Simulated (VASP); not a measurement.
# LaBiS2O (P4/nmm) in VASP: single point with PBEsol

Aim: the single point of LaBiS2O with PBEsol.

Everything below comes from runs of VASP 6.6.1. Logs are shortened: lines on timing, memory, paths and dates and some standing lists are left out, and cuts for length are marked.

## Step 1: The cell of the first run

The structure is tetragonal, space group P4/nmm (No. 129). Conventional cell: a = 4.003 Å, b = 4.003 Å, c = 13.918 Å, α = 90.00°, β = 90.00°, γ = 90.00°. Within 3.2 Å of La (site symmetry 4mm) lie 4 O at 2.36 Å and 4 S at 3.16 Å. Bi (site symmetry 4mm) has 6 S at 2.50 to 3.29 Å within 3.3 Å. S (site symmetry 4mm) has 5 Bi at 2.85 to 3.29 Å within 3.8 Å. Within 3.4 Å of S (site symmetry 4mm) lie 1 Bi at 2.50 Å and 4 La at 3.16 Å and 4 O at 3.32 Å. Within 3.1 Å of O (site symmetry -4m2) lie 4 La at 2.36 Å and 4 O at 2.83 Å.

## Step 2: Single point, PBEsol

INCAR reads:

```
SYSTEM = LaBiS2O
  PREC = Accurate
  ENCUT = 520
  EDIFF = 1E-6
  ISMEAR = 0
  SIGMA = 0.02
  LREAL = .FALSE.
  LASPH = .TRUE.
  NELM = 100
  ALGO = Normal
  ISIF = 2
  LWAVE = .FALSE.
  LCHARG = .TRUE.
  GGA = PS
  LELF = .TRUE.
  LVHAR = .TRUE.
  NBANDS = 55
```

KPOINTS reads:

```
regular mesh
0
G
  8 8 2
  0 0 0
```

POSCAR reads:

```
LaBiS2O
1.0
    4.0030374324      0.0000000000      0.0000000000
    0.0000000000      4.0030374324      0.0000000000
    0.0000000000      0.0000000000     13.9179668064
La Bi S O
2 2 4 2
Direct
    0.5000000000      0.0000000000      0.5894461930
    0.0000000000      0.5000000000      0.4105538070
    0.0000000000      0.5000000000      0.8700358587
    0.5000000000      0.0000000000      0.1299641413
    0.5000000000      0.0000000000      0.8936131707
    0.0000000000      0.5000000000      0.1063868293
    0.0000000000      0.5000000000      0.6904450117
    0.5000000000      0.0000000000      0.3095549883
    0.0000000000      0.0000000000      0.5000000000
    0.5000000000      0.5000000000      0.5000000000
```

Potentials or basis: VASP PAW PBE potentials, release 64 (La, Bi_d, S, O).

On the command line:

```bash
> cat potpaw_PBE.64/La/POTCAR potpaw_PBE.64/Bi_d/POTCAR potpaw_PBE.64/S/POTCAR potpaw_PBE.64/O/POTCAR > POTCAR
> mpirun -np 1 vasp_std > vasp.out
```

OUTCAR:

```text
SYSTEM = LaBiS2O
   PREC = Accurate
   ENCUT = 520
   EDIFF = 1E-6
   ISMEAR = 0
   LREAL = .FALSE.
   LASPH = .TRUE.
   NELM = 100
   ISIF = 2
   GGA = PS

 ion  position               nearest neighbor table
   1  0.500  0.000  0.589-   9 2.36  10 2.36  10 2.36   9 2.36   7 3.16   7 3.16   7 3.16   7 3.16

   2  0.000  0.500  0.411-   9 2.36  10 2.36   9 2.36  10 2.36   8 3.16   8 3.16   8 3.16   8 3.16

   3  0.000  0.500  0.870-   7 2.50   5 2.85   5 2.85   5 2.85   5 2.85   6 3.29
   4  0.500  0.000  0.130-   8 2.50   6 2.85   6 2.85   6 2.85   6 2.85   5 3.29
   5  0.500  0.000  0.894-   3 2.85   3 2.85   3 2.85   3 2.85   4 3.29
   6  0.000  0.500  0.106-   4 2.85   4 2.85   4 2.85   4 2.85   3 3.29
   7  0.000  0.500  0.690-   3 2.50   1 3.16   1 3.16   1 3.16   1 3.16
   8  0.500  0.000  0.310-   4 2.50   2 3.16   2 3.16   2 3.16   2 3.16
   9  0.000  0.000  0.500-   1 2.36   2 2.36   2 2.36   1 2.36
  10  0.500  0.500  0.500-   1 2.36   2 2.36   1 2.36   2 2.36

  LATTYP: Found a simple tetragonal cell.
 ALAT       =     4.0030374324
 C/A-ratio  =     3.4768515262

  Lattice vectors:

 A1 = (   4.0030374324,   0.0000000000,   0.0000000000)
 A2 = (   0.0000000000,   4.0030374324,   0.0000000000)
 A3 = (   0.0000000000,   0.0000000000,  13.9179668064)

Analysis of symmetry for initial positions (statically):
=====================================================================
 Subroutine PRICEL returns:
 Original cell was already a primitive cell.

 Routine SETGRP: Setting up the symmetry group for a
 simple tetragonal supercell.

 Subroutine GETGRP returns: Found 16 space group operations
 (whereof  8 operations were pure point group operations)
 out of a pool of 16 trial point group operations.

The static configuration has the point symmetry D_2d.
 The point group associated with its full space group is D_4h.

Analysis of symmetry for dynamics (positions and initial velocities):
=====================================================================
 Subroutine PRICEL returns:
 Original cell was already a primitive cell.

 Routine SETGRP: Setting up the symmetry group for a
 simple tetragonal supercell.

 Subroutine GETGRP returns: Found 16 space group operations
 (whereof  8 operations were pure point group operations)
 out of a pool of 16 trial point group operations.

The dynamic configuration has the point symmetry D_2d.
 The point group associated with its full space group is D_4h.

 Subroutine INISYM returns: Found 16 space group operations
 (whereof  8 operations are pure point group operations),
 and found     1 'primitive' translations

----------------------------------------------------------------------------------------

[... 123 lines left out ...]
   ISMEAR =     0;   SIGMA  =   0.02  broadening in eV -4-tet -1-fermi 0-gaus
   EFERMI_NEDOS =   21; number of points for ismear=-14 and -15
   IALGO  =     38    algorithm
   IMIX   =      4    mixing-type and parameters
     AMIX     =   0.40;   BMIX     =  1.00
     AMIX_MAG =   1.60;   BMIX_MAG =  1.00
  volume/ion in A,a.u.               =      22.30       150.51
  Fermi-wavevector in a.u.,A,eV,Ry     =   1.200745  2.269079 19.616715  1.441788
  Thomas-Fermi vector in A             =   2.336572
   LORBIT       =      0    0 simple, 1 ext, 2 COOP (PROOUT), +10 PAW based schemes
   GGA     = PS    functional components
   LHFCALC =     F    Hartree Fock is set to
   AEXX    =    0.0000 exact exchange contribution
   IVDW    =     0    specifies the selected vdW correction
   LEPSILON=     F    determine dielectric tensor
   LRPA    =     F    only Hartree local field effects (RPA)
 non-spin polarized calculation
 Gauss-broadening in eV      SIGMA  =   0.02
  energy-cutoff  :      520.00
  volume of cell :      223.03
 maximum number of plane-waves:      6060
 NGX is ok and might be reduce to    30
   NGX = 15   NGY = 15   NGZ = 51

 number of electron      88.0000004 magnetization

 Free energy of the ion-electron system (eV)
  ---------------------------------------------------
  ext. energy  EPLUGINS =         0.00000000
  ---------------------------------------------------
  free energy    TOTEN  =       -65.20809911 eV

  energy without entropy =      -65.20809911  energy(sigma->0) =      -65.20809911

 E-fermi :   5.6212     XC(G=0): -10.0676

 val. band max:        5.4486903418   @ k =   0.5000   0.0000   0.0000
 cond. band min:       6.2831519980   @ k =   0.5000   0.0000   0.0000
 fundamental gap:      0.8344616562
 Fermi energy:         5.6211613803

 k-point     1 :       0.0000    0.0000    0.0000
  band No.  band energies     occupation
      1     -24.8226      2.00000
      2     -24.5895      2.00000
      3     -17.2384      2.00000
      4     -17.2372      2.00000
      5     -17.2006      2.00000
      6     -17.1996      2.00000
[... 1381 lines left out ...]
     54       9.9990      0.00000
     55      10.3156      0.00000

 [... further k-points ...]

------------------------ aborting loop because EDIFF is reached ----------------------------------------

  FORCE on cell =-STRESS in cart. coord.  units (eV):
  Direction    XX          YY          ZZ          XY          YZ          ZX
  --------------------------------------------------------------------------------------
  -------------------------------------------------------------------------------------
  Total       -0.1138185     -0.1138185     -0.1011880      0.0000000      0.0000000      0.0000000
  in kB       -0.8176516     -0.8176516     -0.7269166      0.0000000      0.0000000      0.0000000
  external PRESSURE =      -0.7874066 kB  Pullay stress =       0.0000000 kB

 VOLUME and BASIS-vectors are now :
 -----------------------------------------------------------------------------
  energy-cutoff  :      520.00
  volume of cell :      223.03
      direct lattice vectors                 reciprocal lattice vectors
     4.003037432  0.000000000  0.000000000     0.249810305  0.000000000  0.000000000
     0.000000000  4.003037432  0.000000000     0.000000000  0.249810305  0.000000000
     0.000000000  0.000000000 13.917966806     0.000000000  0.000000000  0.071849575

 POSITION                                       TOTAL-FORCE (eV/Angst)
 -----------------------------------------------------------------------------------
      2.00152      0.00000      8.20389        -0.000000      0.000000     -0.007479
      0.00000      2.00152      5.71407        -0.000000      0.000000      0.007479
      0.00000      2.00152     12.10913         0.000000      0.000000     -0.001162
      2.00152      0.00000      1.80884        -0.000000      0.000000      0.001162
      2.00152      0.00000     12.43728        -0.000000      0.000000     -0.002215
      0.00000      2.00152      1.48069         0.000000      0.000000      0.002215
      0.00000      2.00152      9.60959        -0.000000      0.000000     -0.001541
      2.00152      0.00000      4.30838         0.000000      0.000000      0.001541
      0.00000      0.00000      6.95898        -0.000000     -0.000000      0.000000
      2.00152      2.00152      6.95898        -0.000000      0.000000      0.000000
 -----------------------------------------------------------------------------------
    total drift:                                0.000000     -0.000000      0.000000

  FREE ENERGIE OF THE ION-ELECTRON SYSTEM (eV)
  ---------------------------------------------------
  free  energy   TOTEN  =       -65.2080991139 eV

  energy  without entropy=      -65.2080991139  energy(sigma->0) =      -65.20809911
```

stdout:

```text
POSCAR found type information on POSCAR LaBiS O
 POSCAR found :  4 types and      10 ions
 scaLAPACK will be used
 -----------------------------------------------------------------------------
|                                                                             |
|                                                                             |
|     You enforced a specific xc type in the INCAR file but a different       |
|     I HOPE YOU KNOW WHAT YOU ARE DOING!                                     |
|                                                                             |
 -----------------------------------------------------------------------------

 LDA part: xc-table for (Slater+PW92), standard interpolation
 POSCAR, INCAR and KPOINTS ok, starting setup
 FFT: planning ... GRIDC
 FFT: planning ... GRID_SOFT
 FFT: planning ... GRID
 WAVECAR not read
 entering main loop
```

It took 10 min on 1 thread of AMD EPYC 7R43 (Zen 3), shared host; peak memory 0.49 GiB.

What came out:

| Quantity | Value |
| --- | --- |
| Free energy | -65.2081 eV |
| Pressure | -0.1 GPa |
| Largest force | 0.007 eV/Å |
| Band gap on the k mesh | 0.83 eV |

Forces in eV/Å, atoms in the order of the input:
```
La   0.000  0.000 -0.007
La   0.000  0.000  0.007
Bi   0.000  0.000 -0.001
Bi   0.000  0.000  0.001
S    0.000  0.000 -0.002
S    0.000  0.000  0.002
S    0.000  0.000 -0.002
S    0.000  0.000  0.002
O    0.000  0.000  0.000
O    0.000  0.000  0.000
```

Levels at points of the mesh, in eV from the valence-band top:
```csv
k point,band 41,band 42,band 43,band 44,band 45,band 46,band 47,band 48
"(0.00, 0.00, 0.00)",-0.45,-0.45,-0.02,-0.02,3.39,3.72,3.85,4.00
"(0.50, 0.00, 0.00)",-0.76,-0.76,0.00,0.00,0.83,0.83,1.43,1.43
"(0.50, 0.50, 0.00)",-1.10,-1.10,-0.84,-0.84,3.80,3.80,4.29,4.29
"(0.00, 0.00, 0.50)",-0.43,-0.35,-0.04,-0.04,3.41,3.55,3.67,3.92
"(0.50, 0.00, 0.50)",-0.77,-0.77,-0.01,-0.01,0.84,0.84,1.43,1.43
"(0.50, 0.50, 0.50)",-1.10,-1.10,-0.96,-0.96,3.76,3.76,4.33,4.33
```

Caveat: the PAW data sets were made with another functional, which shifts forces and pressure a little; spin-orbit coupling is left out, which moves the levels of the heavy elements. A k mesh can miss the band edges.
